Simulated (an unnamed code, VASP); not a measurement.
**Cross-check of AlP between VASP and the unnamed code**

One calculation is typed for both programs; each brings its own data sets. How far apart do they land? The cell is taken from a series of runs on this material, whose earlier steps may have relaxed, scaled, displaced or heated it; both programs get it as it stands. Other levels of theory on this material are compared in a session of their own.

Calculated with the unnamed code; plane waves, with VASP 6.6.1 beside it; PBEsol and PBE.

## (1) Set-up

Symmetry: F-43m, No. 216, cubic system. Conventional cell: a = 5.473 Å, b = 5.473 Å, c = 5.473 Å, α = 90.00°, β = 90.00°, γ = 90.00°. Al has 4 P at 2.37 Å nearest. P has 4 Al at 2.37 Å nearest. Farther neighbours are not listed.

Structure file:

```cif
data_structure
_symmetry_space_group_name_H-M 'F-43m'
_symmetry_Int_Tables_number 216
_cell_length_a 5.4730
_cell_length_b 5.4730
_cell_length_c 5.4730
_cell_angle_alpha 90.000
_cell_angle_beta 90.000
_cell_angle_gamma 90.000
_cell_volume 163.93
loop_
_atom_site_label
_atom_site_type_symbol
_atom_site_symmetry_multiplicity
_atom_site_Wyckoff_symbol
_atom_site_fract_x
_atom_site_fract_y
_atom_site_fract_z
_atom_site_occupancy
Al1 Al 4 a 0.00000 0.00000 0.00000 1
P1 P 4 c 0.25000 0.25000 0.25000 1
```

## (2) VASP: relaxation of cell and atoms, PBEsol

The relaxed volume is the usual yardstick between codes: in a stiff, nearly cubic crystal its relative difference is about their pressure difference at one cell divided by the bulk modulus.

Lines of VASP's logs that name or quote its potential files are left out.

INCAR reads:

```
SYSTEM = AlP
PREC = Accurate
ENCUT = 500
EDIFF = 1E-07
NELM = 120
ISMEAR = 0
SIGMA = 0.02
LREAL = .FALSE.
ALGO = Normal
GGA = PS
NBANDS = 10
LORBIT = 11
LWAVE = .FALSE.
LCHARG = .FALSE.
ISIF = 3
IBRION = 2
NSW = 80
EDIFFG = -0.005
LASPH = .TRUE.
GGA_COMPAT = .FALSE.
NELMIN = 4
EFERMI = MIDGAP
KPAR = 2
```

POSCAR reads:

```
AlP
1.0
    0.0000000000      2.7364840000      2.7364840000
    2.7364840000      0.0000000000      2.7364840000
    2.7364840000      2.7364840000      0.0000000000
Al P
1 1
Direct
    0.0000000000      0.0000000000      0.0000000000
    0.7500000000      0.7500000000      0.7500000000
```

KPOINTS reads:

```
Automatic mesh
0
Gamma
8 8 8
0 0 0
```

PAW data sets: Al and P (PBE family, release 64).

The run is started by

```
mpirun -np 2 vasp_std
```

Numbers of over 12 decimals in the logs are rounded to 6 here.

Output:

```text
[banner, memory and clock lines left out]
running    2 mpi-ranks, on    1 nodes
 distrk:  each k-point on    1 cores,    2 groups
 distr:  one band on    1 cores,    1 groups

 POSCAR found type information on POSCAR AlP
 POSCAR found :  2 types and       2 ions
|                                                                             |
|               ----> ADVICE to this user running VASP <----                  |
|                                                                             |
|     You enforced a specific xc type in the INCAR file but a different       |
|     [... a line on the potential file left out ...]
|     I HOPE YOU KNOW WHAT YOU ARE DOING!                                     |
|                                                                             |

 LDA part: xc-table for (Slater+PW92), standard interpolation
 POSCAR, INCAR and KPOINTS ok, starting setup
 FFT: planning ... GRIDC
 FFT: planning ... GRID_SOFT
 FFT: planning ... GRID
 WAVECAR not read
 entering main loop
       N       E                     dE             d eps       ncg     rms          rms(c)
DAV:   1     0.108758168513E+02    0.10876E+02   -0.28766E+03   580   0.579E+02
DAV:   2    -0.105235995848E+02   -0.21399E+02   -0.20555E+02   806   0.910E+01
DAV:   3    -0.113535733310E+02   -0.82997E+00   -0.82830E+00   720   0.178E+01
DAV:   4    -0.113605459067E+02   -0.69726E-02   -0.69716E-02   718   0.194E+00
DAV:   5    -0.113606557906E+02   -0.10988E-03   -0.10988E-03   690   0.228E-01    0.435E+00
DAV:   6    -0.110509408120E+02    0.30971E+00   -0.60610E-01   632   0.307E+00    0.268E+00
DAV:   7    -0.109977644699E+02    0.53176E-01   -0.21063E-01   734   0.196E+00    0.128E+00
DAV:   8    -0.109952042089E+02    0.25603E-02   -0.14106E-02   640   0.605E-01    0.174E-01
DAV:   9    -0.109951126283E+02    0.91581E-04   -0.79260E-04   644   0.159E-01    0.667E-02
DAV:  10    -0.109951676237E+02   -0.54995E-04   -0.79710E-05   662   0.514E-02    0.840E-03
DAV:  11    -0.109951699222E+02   -0.22985E-05   -0.69479E-06   734   0.145E-02    0.892E-03
DAV:  12    -0.109951702378E+02   -0.31563E-06   -0.97787E-07   636   0.518E-03    0.243E-03
DAV:  13    -0.109951702408E+02   -0.29924E-08   -0.32917E-08   352   0.117E-03
   1 F= -.10995170E+02 E0= -.10995170E+02  d E =-.109952E+02
 curvature:   0.00 expect dE= 0.000E+00 dE for cont linesearch  0.000E+00
 trial: gam= 0.00000 g(F)=  0.153E-49 g(S)=  0.340E-04 ort = 0.000E+00 (trialstep = 0.100E+01)
 search vector abs. value=  0.340E-04
 bond charge predicted
       N       E                     dE             d eps       ncg     rms          rms(c)
DAV:   1    -0.109952065831E+02   -0.36345E-04   -0.72564E-04   624   0.133E-01    0.300E-02
DAV:   2    -0.109951814668E+02    0.25116E-04   -0.58683E-05   628   0.357E-02    0.166E-02
DAV:   3    -0.109951770111E+02    0.44556E-05   -0.18763E-05   676   0.192E-02    0.472E-03
DAV:   4    -0.109951769894E+02    0.21744E-07   -0.54636E-07   614   0.434E-03
   2 F= -.10995177E+02 E0= -.10995177E+02  d E =-.674862E-05
 trial-energy change:   -0.000007  1 .order   -0.000007   -0.000034    0.000020
 step:   0.6223(harm=  0.6352)  dis= 0.00000  next Energy=   -10.995181 (dE=-0.105E-04)
 bond charge predicted
       N       E                     dE             d eps       ncg     rms          rms(c)
DAV:   1    -0.109951857523E+02   -0.87411E-05   -0.10845E-04   620   0.513E-02    0.122E-02
DAV:   2    -0.109951821349E+02    0.36174E-05   -0.86511E-06   630   0.137E-02    0.710E-03
DAV:   3    -0.109951813045E+02    0.83039E-06   -0.27450E-06   686   0.734E-03    0.157E-03
DAV:   4    -0.109951811579E+02    0.14666E-06   -0.78961E-08   310   0.168E-03    0.114E-03
DAV:   5    -0.109951810275E+02    0.13037E-06   -0.21322E-08   302   0.828E-04    0.495E-04
DAV:   6    -0.109951810100E+02    0.17449E-07   -0.22387E-09   302   0.370E-04
   3 F= -.10995181E+02 E0= -.10995181E+02  d E =-.107693E-04
 curvature:  -0.32 expect dE=-0.562E-08 dE for cont linesearch -0.562E-08
 trial: gam= 0.00000 g(F)=  0.419E-50 g(S)=  0.177E-07 ort =-0.776E-06 (trialstep = 0.924E+00)
 search vector abs. value=  0.178E-07
 reached required accuracy - stopping structural energy minimisation
```

Parts of OUTCAR (step 2):

```text
ion  position               nearest neighbor table
   1  0.000  0.000  0.000-   2 2.37   2 2.37   2 2.37   2 2.37
   2  0.750  0.750  0.750-   1 2.37   1 2.37   1 2.37   1 2.37

  LATTYP: Found a face centered cubic cell.
 ALAT       =     5.4729680000

 Subroutine GETGRP returns: Found 24 space group operations
 (whereof 24 operations were pure point group operations)

The static configuration has the point symmetry T_d .

 Found     29 irreducible k-points:

   k-points           NKPTS =     29   k-points in BZ     NKDIM =     29   number of bands    NBANDS=     10

   dimension x,y,z NGX =    28 NGY =   28 NGZ =   28
   dimension x,y,z NGXF=    56 NGYF=   56 NGZF=   56

   ENCUT  =  500.0 eV  36.75 Ry    6.06 a.u.   7.06  7.06  7.06*2*pi/ulx,y,z

   NELECT =       8.0000    total number of electrons

 k-points in reciprocal lattice and weights: Automatic mesh
   0.00000000  0.00000000  0.00000000       0.002
   0.12500000  0.00000000  0.00000000       0.016
   0.25000000  0.00000000  0.00000000       0.016
   0.37500000  0.00000000  0.00000000       0.016
   0.50000000  0.00000000  0.00000000       0.008
   0.12500000  0.12500000  0.00000000       0.012
   0.25000000  0.12500000  0.00000000       0.047
   0.37500000  0.12500000  0.00000000       0.047
   0.50000000  0.12500000  0.00000000       0.047
[...]
-0.37500000  0.50000000  0.12500000       0.023
  -0.25000000  0.50000000  0.25000000       0.012

 average (electrostatic) potential at core
       1 -74.8404       2 -82.5782

 E-fermi :   5.2044

 k-point     1 :       0.0000    0.0000    0.0000
  band No.  band energies     occupation
      1      -7.0131      2.00000
      2       4.4792      2.00000
      3       4.4792      2.00000
      4       4.4792      2.00000
      5       7.6310      0.00000
      6       8.9829      0.00000
      7       8.9829      0.00000
      8       8.9829      0.00000
      9      13.2745      0.00000
    ...

 k-point     2 :       0.1250    0.0000    0.0000
  band No.  band energies     occupation
      1      -6.8408      2.00000
      2       3.2395      2.00000
      3       4.3303      2.00000
      4       4.3303      2.00000
      5       8.0746      0.00000
      6       9.2662      0.00000
      7       9.2662      0.00000
      8       9.4801      0.00000
      9      12.7648      0.00000
    ...

 k-point     3 :       0.2500    0.0000    0.0000
  band No.  band energies     occupation
      1      -6.3553      2.00000
      2       1.2836      2.00000
      3       4.0355      2.00000
      4       4.0355      2.00000
      5       7.7025      0.00000
      6       9.5668      0.00000
      7       9.5668      0.00000
      8      11.2830      0.00000
      9      12.7339      0.00000
    ...

  Total        0.0004949      0.0004949      0.0004949      0.0000000      0.0000000      0.0000000
  in kB        0.0193651      0.0193651      0.0193651      0.0000000      0.0000000      0.0000000
  external PRESSURE =       0.0193651 kB  Pullay stress =       0.0000000 kB

  energy-cutoff  :      500.00
  volume of cell :       40.94
      direct lattice vectors                 reciprocal lattice vectors
     0.000000000  2.735593556  2.735593556    -0.182775690  0.182775690  0.182775690
     2.735593556 -0.000000000  2.735593556     0.182775690 -0.182775690  0.182775690
     2.735593556  2.735593556  0.000000000     0.182775690  0.182775690 -0.182775690

 POSITION                                       TOTAL-FORCE (eV/Angst)
 -----------------------------------------------------------------------------------
      0.00000      0.00000      0.00000        -0.000000      0.000000     -0.000000
      4.10339      4.10339      4.10339         0.000000     -0.000000      0.000000
 -----------------------------------------------------------------------------------
    total drift:                               -0.000000     -0.000000     -0.000000

  FREE ENERGIE OF THE ION-ELECTRON SYSTEM (eV)
  ---------------------------------------------------
  free  energy   TOTEN  =       -10.9951810100 eV

  energy  without entropy=      -10.9951810100  energy(sigma->0) =      -10.99518101

 reached required accuracy - stopping structural energy minimisation

 total charge
# of ion       s       p       d       tot
------------------------------------------
    1        0.395   0.383   0.000   0.777
    2        1.008   1.580   0.000   2.589
--------------------------------------------------
tot          1.403   1.963   0.000   3.366

[... 3 further parts left out ...]
```

CONTCAR:

```
AlP
   1.00000000000000
     0.0000000000000000    2.7355935558700955    2.7355935558700955
     2.7355935558700955   -0.0000000000000000    2.7355935558700955
     2.7355935558700955    2.7355935558700955    0.0000000000000000
  Al              P
     1     1
Direct
     0.0000000000000000    0.0000000000000000    0.0000000000000000
     0.7500000000000000    0.7500000000000000    0.7500000000000000
```

## (3) the unnamed code: relaxation of cell and atoms, PBEsol

The unnamed code runs on its default PAW (the set named soft_2) files.

The same cell, functional, mesh and smearing now go to the unnamed code, which takes its cutoff from its data sets.

input.yaml reads:

```yaml
crystal:
  lattice:
    - [0.0, 2.736483713, 2.736483713]
    - [2.736483713, 0.0, 2.736483713]
    - [2.736483713, 2.736483713, 0.0]
  atoms:
    - { symbol: Al, position: [0.0, 0.0, 0.0] }
    - { symbol: P, position: [0.75, 0.75, 0.75] }
kpoints:
  mp_grid: { grid: [8, 8, 8] }
hamiltonian:
  xc: pbesol
scf:
  occupations: { method: gaussian, width: 0.02 }
output:
  forces: true
  stress: true
  eigenvalues: true
relax:
  adjacent_minimum: "off"
  f_tol: 0.005
  max_steps: 60
  cell: { stress_tol: 0.03 }
```

The run is started by

```
dft run input.yaml --threads 4 --pin off --max-ram 8192MiB --backend cpu --events-out ev --progress --plain --runs-dir out
```

Output:

```text
Engine: dft, aarch64-unknown-linux-gnu
Pseudopotentials: kind: paw
Pseudopotential: Al, paw, valence charge 3, recommended cutoff 420 eV (normal), Al.paw
Pseudopotential: P, paw, valence charge 5, recommended cutoff 420 eV (normal), P.paw
Functional definition: PBEsol
  exchange = pbesol_x
  correlation = pbesol_c
Crystal: 2 atoms, lattice volume = 40.983 Å³
Basis set: ecut = 420 eV, 821 PW (Γ), exchange–correlation on 54×54×54 points (8 copies of the dense FFT grid, shifted against one another)
Bands: 8, of which v1, the nominal top of the filled ones, is band 4 counted from 1 (3 counted from 0)
Symmetry: 24 space group operations
Space group: F-43m (ITA 216), of the structure as read, at distance tolerance 3.4e-5 Å
k-points: 29 of 512 (time reversal used)
Non-local potential: Al, projectors of the file, l = 0: 2, l = 1: 2, l = 2: 1
Non-local potential: P, projectors of the file, l = 0: 2, l = 1: 2, l = 2: 2
PAW form: soft (Blöchl's): semilocal exchange-correlation on the pseudo side does not see the compensation charge
PAW frozen core: Al, regenerated for the run's functional, and the local potential with it (the file was generated under x = pbe(κ = 0.804, μ = 0.219515), c = pbe(β = 0.066725))
PAW frozen core: P, regenerated for the run's functional, and the local potential with it (the file was generated under x = pbe(κ = 0.804, μ = 0.219515), c = pbe(β = 0.066725))
PAW one-centre angular grid: Al, 110 points (default); XC on 64 Gauss nodes
PAW one-centre angular grid: P, 110 points (default); XC on 64 Gauss nodes
Initial density: superposition of atomic densities (neutral atoms: chi_scale 0, normalization atom), corrected by the library's trained network
Initial wavefunctions: pseudopotential atomic-orbital guess
Functional: x = pbesol(κ = 0.804, μ = 0.123457), c = pbesol(β = 0.046)
SCF iter   1: F=—  HF=-1265.737020 eV  |F-HF|=—  |Δ(HF+E_count)|=         —  Δρ=3.59e-3  dr2=9.45e-3  ethr=1.77e-3  ⟨swp⟩=6.3  Hψ=2226  notcnv=0
preconditioner: auto → none  [insulator: Δε(μ)=1.397 eV  Ē_g=9.858 eV  σ=0.020 eV  W_gap=1.00  n_scr=8 (ndim 8)  ℏωp=16.4 eV  f_vac=0.000  D(μ)=0.00/eV (n_scr^D=0)  ε∞_Penn≈3.8]
SCF iter   2: F=—  HF=-1265.734439 eV  |F-HF|=—  |Δ(HF+E_count)|=   2.58e-3  Δρ=1.04e-3  dr2=4.57e-4  ethr=1.18e-4  ⟨swp⟩=2.9  Hψ=669  notcnv=0
SCF iter   3: F=—  HF=-1265.734450 eV  |F-HF|=—  |Δ(HF+E_count)|=   1.12e-5  Δρ=3.94e-4  dr2=6.13e-5  ethr=5.72e-6  ⟨swp⟩=2.1  Hψ=292  notcnv=0
SCF iter   4: F=—  HF=-1265.734452 eV  |F-HF|=—  |Δ(HF+E_count)|=   1.21e-6  Δρ=5.64e-5  dr2=7.52e-7  ethr=7.67e-7  ⟨swp⟩=2.2  Hψ=339  notcnv=0
iter 5 did not close the SCF: its close was put off for the readings that it lacked (scf_convergence_deferred on its scf_iter line)
SCF iter   5: F=-1265.734452 eV  HF=-1265.734452 eV  |F-HF|=1.99e-9  |Δ(HF+E_count)|=   4.93e-7  Δρ=3.45e-6  dr2=3.55e-9  ethr=9.40e-9  ⟨swp⟩=2.7  Hψ=347  notcnv=0
SCF iter   6: F=-1265.734452 eV  HF=-1265.734452 eV  |F-HF|=2.14e-11  |Δ(HF+E_count)|=   3.70e-9  Δρ=3.74e-7  dr2=6.63e-11  ethr=4.43e-11  ⟨swp⟩=3.5  Hψ=1285  notcnv=0
SCF 1 converged in 6 iterations: F = -1265.734452 eV  dr2 = 6.63e-11
  greatest PAW one-centre occupation: 0.778 electrons in one spin orbital (limit 2), on the P atom at site 1 (counted from 0), in its partial waves of l = 0
relax step   1: F+E_penalty+E_count = -1265.73445214 eV  Δ(F+E_penalty+E_count) = +0.000e0 eV  max|allowed force component| = 1.943e-16 eV/Å  Δτ_max = 0.0000 Å  P = -0.117 GPa  Ω = 40.983 Å³  (6 SCF iters, dr2 threshold 1.00e-7 eV, accepted)
[...]
relax step   2: F+E_penalty+E_count = -1265.73447940 eV  Δ(F+E_penalty+E_count) = -2.726e-5 eV  max|allowed force component| = 6.476e-17 eV/Å  Δτ_max = 0.0000 Å  P = -0.029 GPa  Ω = 40.942 Å³  energy of the carried Pulay correction = +8.526e-6 eV  (3 SCF iters, dr2 threshold 3.39e-8 eV, accepted)
[...]
relax step   3: F+E_penalty+E_count = -1265.73447354 eV  Δ(F+E_penalty+E_count) = +5.863e-6 eV  max|allowed force component| = 3.932e-17 eV/Å  Δτ_max = 0.0000 Å  P = -0.029 GPa  Ω = 40.942 Å³  stress off target by 2.92e-2 GPa  SCF on the basis re-selected at this cell (its energy is not comparable with the rows above)  (4 SCF iters)
basis re-selected at this cell: Δ(F+E_penalty+E_count) = +5.863e-6 eV, ΔP = -0.000 GPa vs the last step (what re-selecting the basis moved, of the pressure what is left beyond the Pulay correction that the steps carried, after the strain that the cell walked since its last selection, with what the two solves' SCF thresholds leave and, on support functions, any second-order correction that the steps lacked; it is no m [...]
SCF converged after 4 iterations
Free energy (F): -1265.734474 eV
Harris-Foulkes:  -1265.734474 eV  (|F-HF|=4.55e-13)
Internal energy: -1265.734474 eV  (E = F + TS)
E sigma→0 (E₀):  -1265.734474 eV
Fermi energy:    5.660048 eV
--- Per-component energies (eV) ---
  E_band       = 3.884812
  E_kinetic    = 93.488375
  E_local      = -82.508288  (includes V_loc(G=0)·N_el)
  E_nonlocal   = 44.854165
  E_hartree    = 24.701897
  E_xc         = -100.470976
  E_vxc        = -89.924686  (∫ρ·V_xc dr)
  E_paw        = -1009.065378  (= ΣΔE_a)
  E_vpaw       = -11.428550  (= ΣTr[D̂ρ^β])
  E_aug_tail   = 0.000001  (compensation charges beyond the density's cutoff)
  E_ewald      = -236.799505
  E_core_change = 0.065235  (= ΣΔE_core)
  E_smearing   = -0.000000  (= −TS)
  E_closure    = 0.000000  (closes the sum)
  Σ components = -1265.734474   (vs F -1265.734474, Δ=0.00e0)
--- Forces (eV/Å), atoms counted from 1 ---
  atom   1  Al    -0.00000000     0.00000000     0.00000000
  atom   2  P      0.00000000     0.00000000    -0.00000000
  max |Σ_I F_I| component: 2.31e-17 eV/Å
--- Stress (GPa, compression-positive) ---
       -0.029190      -0.000000      -0.000000
       -0.000000      -0.029190       0.000000
        0.000000       0.000000      -0.029190
  P = ⅓ Tr σ = -0.0292 GPa (-0.292 kbar)
--- Band table (eV; the first three rows and the last of 29) ---
  k-point 0: bands = ["-6.5535", "4.9335", "4.9335", "4.9335", "8.0794", "9.4292", "9.4292", "9.4292"]
  k-point 1: bands = ["-6.3813", "3.6945", "4.7849", "4.7849", "8.5237", "9.7115", "9.7115", "9.9265"]
  k-point 2: bands = ["-5.8964", "1.7402", "4.4905", "4.4905", "8.1523", "10.0110", "10.0110", "11.7303"]
  k-point 28: bands = ["-4.1603", "0.0128", "1.7369", "2.0946", "9.1465", "10.8017", "10.9594", "11.2023"]
--- Relaxed structure (2 steps of the walk, 2 accepted, 1 SCFs on fresh bases) ---
  F+E_penalty+E_count = -1265.73447354 eV   max|allowed force component| = 3.932e-17 eV/Å   (the final SCF, on the basis selected at the relaxed cell)
  cell:  # Å, volume = 40.9422 Å³
    - [0, 2.735564, 2.735564]
    - [2.735564, 0, 2.735564]
    - [2.735564, 2.735564, 0]
  atoms:
    - { symbol: Al, position: [0, 0, 0] }
    - { symbol: P, position: [0.750000, 0.750000, 0.750000] }
```

Run time: 2.3 s. Hardware: 4 threads of Arm Neoverse N1, shared host; peak memory 0.3 GiB.

## (4) Differences

Known differences besides the potentials themselves: the cutoff is 420 eV in the unnamed code and 500 eV in VASP; the unnamed code makes its cores anew for this functional, VASP keeps those of its PBE data sets; the unnamed code adds a Pulay correction to the stress that steers its cell, VASP none. Total energies have different zeros and are not compared.

The two programs side by side:

| quantity | unnamed code | VASP | difference |
| --- | --- | --- | --- |
| volume (Å³) | 40.94 | 40.94 | +0.00 % |
| edge a after relaxation, in the typed setting (Å) | 3.869 | 3.869 | +0.00 % |

[end of part 1 of 2]

[Lines on the potential files, build, host, timing and source positions are cut from VASP's logs without a mark.]

[Logs are printed without paths, hosts, clocks, repeated set-up lines and the standing remarks that a program may print on its own settings, such as how far it seeks lower states.]

[Hosts, paths, dates, database ids (printed as entryN), source tags and the programs' standing remarks are cut or masked in the printed files.]

[VASP runs that did not converge can be left out without a line of their own.]
